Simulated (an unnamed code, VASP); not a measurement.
# CsBr in two plane-wave programs, part 2 of 2

Wanted: the spread between two codes on one cell, functional and k mesh. The cell is taken from a series of runs on this material, whose earlier steps may have relaxed, scaled, displaced or heated it; both programs get it as it stands.

VASP 6.6.1 and the unnamed code.

So far: The structure; VASP: relaxation of cell and atoms, PBE, spin-orbit coupling.

### Step 3. The unnamed code: relaxation of cell and atoms, PBE, spin-orbit coupling

Level of this step: the unnamed code beside VASP: Kohn-Sham DFT, plane waves, PBE, spin-orbit coupling (unnamed code).

The unnamed code runs on its PAW fully relativistic soft_1 files.

The same cell, functional and mesh now go to the unnamed code, which takes its cutoff from its data sets.

The input, input.yaml:

```yaml
crystal:
  lattice:
    - [4.3889780542, 0.0, 0.0]
    - [0.0, 4.3889780542, 0.0]
    - [0.0, 0.0, 4.3889780542]
  atoms:
    - { symbol: Cs, position: [0.0, 0.0, 0.0] }
    - { symbol: Br, position: [0.5, 0.5, 0.5] }
kpoints:
  mp_grid: { grid: [6, 6, 6] }
hamiltonian:
  xc: pbe
  pseudopotentials: { kind: paw_fr, paw: { folder: soft_1 } }
scf:
  occupations: { method: fixed }
output:
  forces: true
  stress: true
  eigenvalues: true
magnetization:
  noncollinear: true
  spin_orbit: true
relax:
  adjacent_minimum: "off"
  f_tol: 0.001
  max_steps: 60
  cell: { stress_tol: 0.01 }
```

Command:

```
$ dft run input.yaml --threads 4 --pin off --max-ram 8192MiB --backend cpu --events-out ev --progress --plain --runs-dir out
```

Numbers of over 12 decimals in the logs are rounded to 6 here.

The log of the run:

```text
Engine: dft, aarch64-unknown-linux-gnu
Pseudopotentials: kind: paw_fr
Pseudopotential: Cs, paw, valence charge 9, recommended cutoff 420 eV (normal), soft_1/Cs.paw
Pseudopotential: Br, paw, valence charge 7, recommended cutoff 420 eV (normal), soft_1/Br.paw
Functional definition: PBE
  parameter kappa = 0.804
  parameter beta = 0.066725
  exchange = pbe_x(kappa = kappa, mu = beta*pi^2/3)
  correlation = pbe_c(beta = beta)
non-collinear run that drives no moment, with spin-orbit: no starting moment large enough to seed its density (crystal.atoms[].spin), no starting occupations that ask for one, no magnetisation constraint and no magnetic field, so the semilocal B_xc is pinned to zero
Crystal: 2 atoms, lattice volume = 84.545 Å³
Basis set: ecut = 420 eV, 1647 PW (Γ), exchange–correlation on 60×60×60 points (8 copies of the dense FFT grid, shifted against one another)
Bands: 24, of which v1, the nominal top of the filled ones, is band 16 counted from 1 (15 counted from 0)
Symmetry: 48 space group operations + 48 with time reversal
Magnetic group: BNS 221.93 (UNI 1595), of the structure as read, at distance tolerance 4.4e-5 Å
k-points: 20 of 216
Projection manifold: j_resolved (fully-relativistic pseudo-atomic orbitals)
Non-local potential: Cs, projectors of the file, resolved by j, l = 0: 3, l = 1: 4, l = 2: 4, l = 3: 4
Non-local potential: Br, projectors of the file, resolved by j, l = 0: 2, l = 1: 4, l = 2: 4
PAW form: soft (Blöchl's): semilocal exchange-correlation on the pseudo side does not see the compensation charge
PAW one-centre angular grid: Cs, 194 points (default); XC on 64 Gauss nodes
PAW one-centre angular grid: Br, 110 points (default); XC on 64 Gauss nodes
Initial density: superposition of atomic densities (chi_scale 0.1, normalization cell, long waves kept (reshape's long-wave potential 0.00 eV rms))
Initial wavefunctions: pseudopotential atomic-orbital guess
Functional: x = pbe(κ = 0.804, μ = 0.219515), c = pbe(β = 0.066725)
SCF iter   1: F=—  HF=-8462.686300 eV  |F-HF|=—  |Δ(HF+E_count)|=         —  Δρ=2.68e-2  dr2=1.19e0  dr2_m=0.00e0 (ungated)  ethr=3.10e-3  |M|=0.00e0 ∫|m|=0.00e0 μB  |m|>n=0.0e0 m-floor=0.0e0 τ_xc=0.0e0  β_m=0.30  ⟨swp⟩=6.2  Hψ=1110  notcnv=0  defer=72
preconditioner: auto → Resta (q_TF=auto, 2.067 Å⁻¹)  ε∞=2.8  [insulator: Δε(μ)=3.005 eV  Ē_g=11.339 eV  n_scr=18 (ndim 8)  ℏωp=15.1 eV  f_vac=0.001  ε∞_Penn≈2.8]
spin=Noncollinear: Resta preconditioning applied to the charge; magnetization (m_x, m_y, m_z) channels mix plain (no charge-response kernel on spin).
SCF iter   2: F=—  HF=-8462.397254 eV  |F-HF|=—  |Δ(HF+E_count)|=   2.89e-1  Δρ=1.56e-2  dr2=4.09e-1  dr2_m=0.00e0 (ungated)  ethr=3.10e-3  |M|=0.00e0 ∫|m|=0.00e0 μB  |m|>n=0.0e0 m-floor=0.0e0 τ_xc=0.0e0  β_m=0.50  ⟨swp⟩=2.8  Hψ=394  notcnv=0  defer=72
SCF iter   3: F=—  HF=-8462.251829 eV  |F-HF|=—  |Δ(HF+E_count)|=   1.45e-1  Δρ=3.40e-3  dr2=1.48e-2  dr2_m=0.00e0 (ungated)  ethr=2.55e-3  |M|=0.00e0 ∫|m|=0.00e0 μB  |m|>n=0.0e0 m-floor=0.0e0 τ_xc=0.0e0  β_m=0.75  ⟨swp⟩=3.8  Hψ=489  notcnv=0  defer=70
SCF iter   4: F=—  HF=-8462.252448 eV  |F-HF|=—  |Δ(HF+E_count)|=   6.18e-4  Δρ=6.76e-4  dr2=5.97e-4  dr2_m=0.00e0 (ungated)  ethr=9.24e-5  |M|=0.00e0 ∫|m|=0.00e0 μB  |m|>n=0.0e0 m-floor=0.0e0 τ_xc=0.0e0  β_m=0.79  ⟨swp⟩=2.2  Hψ=470  notcnv=0  defer=74
SCF iter   5: F=—  HF=-8462.253002 eV  |F-HF|=—  |Δ(HF+E_count)|=   5.54e-4  Δρ=2.03e-4  dr2=4.53e-5  dr2_m=0.00e0 (ungated)  ethr=3.73e-6  |M|=0.00e0 ∫|m|=0.00e0 μB  |m|>n=0.0e0 m-floor=0.0e0 τ_xc=0.0e0  β_m=0.90  ⟨swp⟩=2.4  Hψ=400  notcnv=0  defer=80
SCF iter   6: F=—  HF=-8462.253053 eV  |F-HF|=—  |Δ(HF+E_count)|=   5.16e-5  Δρ=3.10e-5  dr2=6.39e-7  dr2_m=0.00e0 (ungated)  ethr=2.83e-7  |M|=0.00e0 ∫|m|=0.00e0 μB  |m|>n=0.0e0 m-floor=0.0e0 τ_xc=0.0e0  β_m=0.95  ⟨swp⟩=2.1  Hψ=380  notcnv=0  defer=76
SCF iter   7: F=-8462.253054 eV  HF=-8462.253054 eV  |F-HF|=3.10e-8  |Δ(HF+E_count)|=   7.01e-7  Δρ=5.63e-6  dr2=2.61e-8  dr2_m=0.00e0 (ungated)  ethr=6.25e-10  |M|=0.00e0 ∫|m|=0.00e0 μB  |m|>n=0.0e0 m-floor=0.0e0 τ_xc=0.0e0  ⟨swp⟩=13.7  Hψ=1726  notcnv=0
SCF 1 converged in 7 iterations: F = -8462.253054 eV  dr2 = 2.61e-8
  greatest PAW one-centre occupation: 0.926 electrons in one spin orbital (limit 2), on the Cs atom at site 0 (counted from 0), in its partial waves of l = 0
relax step   1: F+E_penalty+E_count = -8462.25305400 eV  Δ(F+E_penalty+E_count) = +0.000e0 eV  max|allowed force component| = 2.170e-30 eV/Å  Δτ_max = 0.0000 Å  P = +0.004 GPa  Ω = 84.545 Å³  (7 SCF iters, dr2 threshold 1.00e-7 eV, accepted)
Projection manifold: j_resolved (fully-relativistic pseudo-atomic orbitals)
Initial density: handed on by an earlier stage of this run
Initial wavefunctions: pseudopotential atomic-orbital guess (no wavefunctions were taken with the density)
iter 1 solved again at ethr=5.61e-8 eV; its pass at ethr=3.10e-3 eV (dr2=8.98e-6 eV) is discarded
SCF iter   1: F=—  HF=-8462.253056 eV  |F-HF|=—  |Δ(HF+E_count)|=         —  Δρ=5.63e-6  dr2=2.57e-8  dr2_m=0.00e0 (ungated)  ethr=5.61e-8  |M|=0.00e0 ∫|m|=0.00e0 μB  |m|>n=0.0e0 m-floor=0.0e0 τ_xc=0.0e0  β_m=0.30  ⟨swp⟩=4.2  Hψ=1852  notcnv=0  defer=82
preconditioner: auto → Resta (q_TF=auto, 2.067 Å⁻¹)  ε∞=2.7  [insulator: Δε(μ)=4.103 eV  Ē_g=11.752 eV  n_scr=18 (ndim 8)  ℏωp=15.1 eV  f_vac=0.001  ε∞_Penn≈2.7]
spin=Noncollinear: Resta preconditioning applied to the charge; magnetization (m_x, m_y, m_z) channels mix plain (no charge-response kernel on spin).
SCF iter   2: F=—  HF=-8462.253054 eV  |F-HF|=—  |Δ(HF+E_count)|=   1.90e-6  Δρ=4.19e-6  dr2=1.54e-8  dr2_m=0.00e0 (ungated)  ethr=1.61e-10  |M|=0.00e0 ∫|m|=0.00e0 μB  |m|>n=0.0e0 m-floor=0.0e0 τ_xc=0.0e0  β_m=0.65  ⟨swp⟩=2.5  Hψ=375  notcnv=0  defer=76
SCF iter   3: F=—  HF=-8462.253054 eV  |F-HF|=—  |Δ(HF+E_count)|=   2.29e-8  Δρ=3.94e-7  dr2=1.06e-10  dr2_m=0.00e0 (ungated)  ethr=9.64e-11  |M|=0.00e0 ∫|m|=0.00e0 μB  |m|>n=0.0e0 m-floor=0.0e0 τ_xc=0.0e0  β_m=0.67  ⟨swp⟩=2.1  Hψ=334  notcnv=0  defer=76
SCF iter   4: F=—  HF=-8462.253054 eV  |F-HF|=—  |Δ(HF+E_count)|=  3.44e-10  Δρ=1.44e-7  dr2=1.08e-11  dr2_m=0.00e0 (ungated)  ethr=6.62e-13 (applied; sched 1.00e-12)  |M|=0.00e0 ∫|m|=0.00e0 μB  |m|>n=0.0e0 m-floor=0.0e0 τ_xc=0.0e0  β_m=0.83  ⟨swp⟩=2.0  Hψ=365  notcnv=0  defer=76
SCF iter   5: F=-8462.253054 eV  HF=-8462.253054 eV  |F-HF|=1.82e-12  |Δ(HF+E_count)|=  2.36e-11  Δρ=1.75e-8  dr2=2.19e-13  dr2_m=0.00e0 (ungated)  ethr=1.00e-12  |M|=0.00e0 ∫|m|=0.00e0 μB  |m|>n=0.0e0 m-floor=0.0e0 τ_xc=0.0e0  ⟨swp⟩=12.6  Hψ=1786  notcnv=0
SCF 2 converged in 5 iterations: F = -8462.253054 eV  dr2 = 2.19e-13
relax step   2: F+E_penalty+E_count = -8462.25305401 eV  Δ(F+E_penalty+E_count) = -5.290e-9 eV  max|allowed force component| = 4.142e-30 eV/Å  Δτ_max = 0.0000 Å  P = +0.004 GPa  Ω = 84.545 Å³  stress off target by 3.65e-3 GPa  SCF on the basis re-selected at this cell (its energy is not comparable with the rows above)  (5 SCF iters)
basis re-selected at this cell: Δ(F+E_penalty+E_count) = -5.290e-9 eV, ΔP = -0.000 GPa vs the last step (what re-selecting the basis moved, of the pressure what is left beyond the Pulay correction that the steps carried, after the strain that the cell walked since its last selection, with what the two solves' SCF thresholds leave and, on support functions, any second-order correction that the steps lacked; it is no m [...]
SCF converged after 5 iterations
Magnetization: |M| = 0.0000 μB,  M = (+0.0000, +0.0000, +0.0000) μB
Absolute magnetization: 0.0000 μB (∫|m|)
  site 0: m = (+0.0000, +0.0000, +0.0000) μB, |m| = 0.0000 μB  (R = 1.57 Å)
  site 1: m = (+0.0000, +0.0000, +0.0000) μB, |m| = 0.0000 μB  (R = 1.57 Å)
Free energy (F): -8462.253054 eV
Harris-Foulkes:  -8462.253054 eV  (|F-HF|=1.82e-12)
Internal energy: -8462.253054 eV  (E = F + TS)
E sigma→0 (E₀):  -8462.253054 eV
Fermi energy:    2.714841 eV
--- Per-component energies (eV) ---
  E_band       = -66.270927
  E_kinetic    = 276.805739
  E_local      = -415.203854  (includes V_loc(G=0)·N_el)
  E_nonlocal   = 73.388011
  E_hartree    = 129.508511
  E_xc         = -377.644328
  E_vxc        = -247.956314  (∫ρ·V_xc dr)
  E_paw        = -7378.279975  (= ΣΔE_a)
  E_vpaw       = -12.321522  (= ΣTr[D̂ρ^β])
  E_aug_tail   = -0.000005  (compensation charges beyond the density's cutoff)
  E_ewald      = -770.827153
  E_smearing   = -0.000000  (= −TS)
  E_closure    = 0.000000  (closes the sum)
  Σ components = -8462.253054   (vs F -8462.253054, Δ=0.00e0)
--- Forces (eV/Å), atoms counted from 1 ---
  atom   1  Cs    -0.00000000     0.00000000     0.00000000
  atom   2  Br     0.00000000    -0.00000000    -0.00000000
  max |Σ_I F_I| component: 6.71e-30 eV/Å
--- Stress (GPa, compression-positive) ---
        0.003652      -0.000000       0.000000
        0.000000       0.003652      -0.000000
        0.000000       0.000000       0.003652
  P = ⅓ Tr σ = 0.0037 GPa (0.037 kbar)
--- Band table (eV; the first three rows and the last of 20) ---
  k-point 0: bands = [... 12 lower, 2.7148, 2.7148, 2.7148, 2.7148, 6.8178, 6.8178, 7.5388, 7.5388, ... 4 higher]
  k-point 1: bands = [... 12 lower, 2.4934, 2.4934, 2.6718, 2.6718, 7.4213, 7.4213, 7.7024, 7.7024, ... 4 higher]
  k-point 2: bands = [... 12 lower, 2.3148, 2.3148, 2.5826, 2.5826, 8.1339, 8.1339, 8.6887, 8.6887, ... 4 higher]
  k-point 19: bands = [... 12 lower, 1.6572, 1.6572, 1.6572, 1.6572, 10.4632, 10.4632, 10.6107, 10.6107, ... 4 higher]
--- Relaxed structure (1 steps of the walk, 1 accepted, 1 SCFs on fresh bases) ---
  F+E_penalty+E_count = -8462.25305401 eV   max|allowed force component| = 4.142e-30 eV/Å   (the final SCF, on the basis selected at the relaxed cell)
  cell:  # Å, volume = 84.5454 Å³
    - [4.3889780542, 0.0, 0.0]
    - [0.0, 4.3889780542, 0.0]
    - [0.0, 0.0, 4.3889780542]
  atoms:
    - { symbol: Cs, position: [0.0, 0.0, 0.0] }
    - { symbol: Br, position: [0.5, 0.5, 0.5] }
```

It took 8.9 s on 4 threads of Arm Neoverse N1, shared host; peak memory 0.57 GiB.

Reading the cycles: dr2 is the Hartree energy of the density residual (eV), the measure of convergence; HF is the Harris–Foulkes estimate of the energy, which meets the free energy F at convergence.

### Step 4. Comparison

Known differences besides the potentials themselves: spin-orbit coupling enters by fully relativistic files in the unnamed code and inside the spheres in VASP; fixed occupations in the unnamed code, narrow Gaussian smearing in VASP; the cutoff is 420 eV in the unnamed code and 600 eV in VASP; the unnamed code adds a Pulay correction to the stress that steers its cell, VASP none. Total energies have different zeros and are not compared.

Both answers:

```
                                         quantity  unnamed  VASP  difference
                                      volume (Å³)   84.55  84.81     -0.31 %
edge a after relaxation, in the typed setting (Å)   4.389  4.394     -0.10 %
```

### Step 5. What came out

* difference in volume (relaxation of cell and atoms, PBE, spin-orbit coupling): -0.31 %

What this shows: The difference in volume is -0.31 % (relaxation of cell and atoms, PBE, spin-orbit coupling), within the 1.2 % picked in this series as the mark of a large difference, as far as the stopping tolerances let one tell. How closely two codes agree says nothing of how well the functional describes the real material.

[Lines on the potential files, build, host, timing and source positions are cut from VASP's logs without a mark.]

[Logs are printed without paths, hosts, clocks, repeated set-up lines and the standing remarks that a program may print on its own settings, such as how far it seeks lower states.]

[Hosts, paths, dates, database ids (printed as entryN), source tags and the programs' standing remarks are cut or masked in the printed files.]

[VASP runs that did not converge can be left out without a line of their own.]
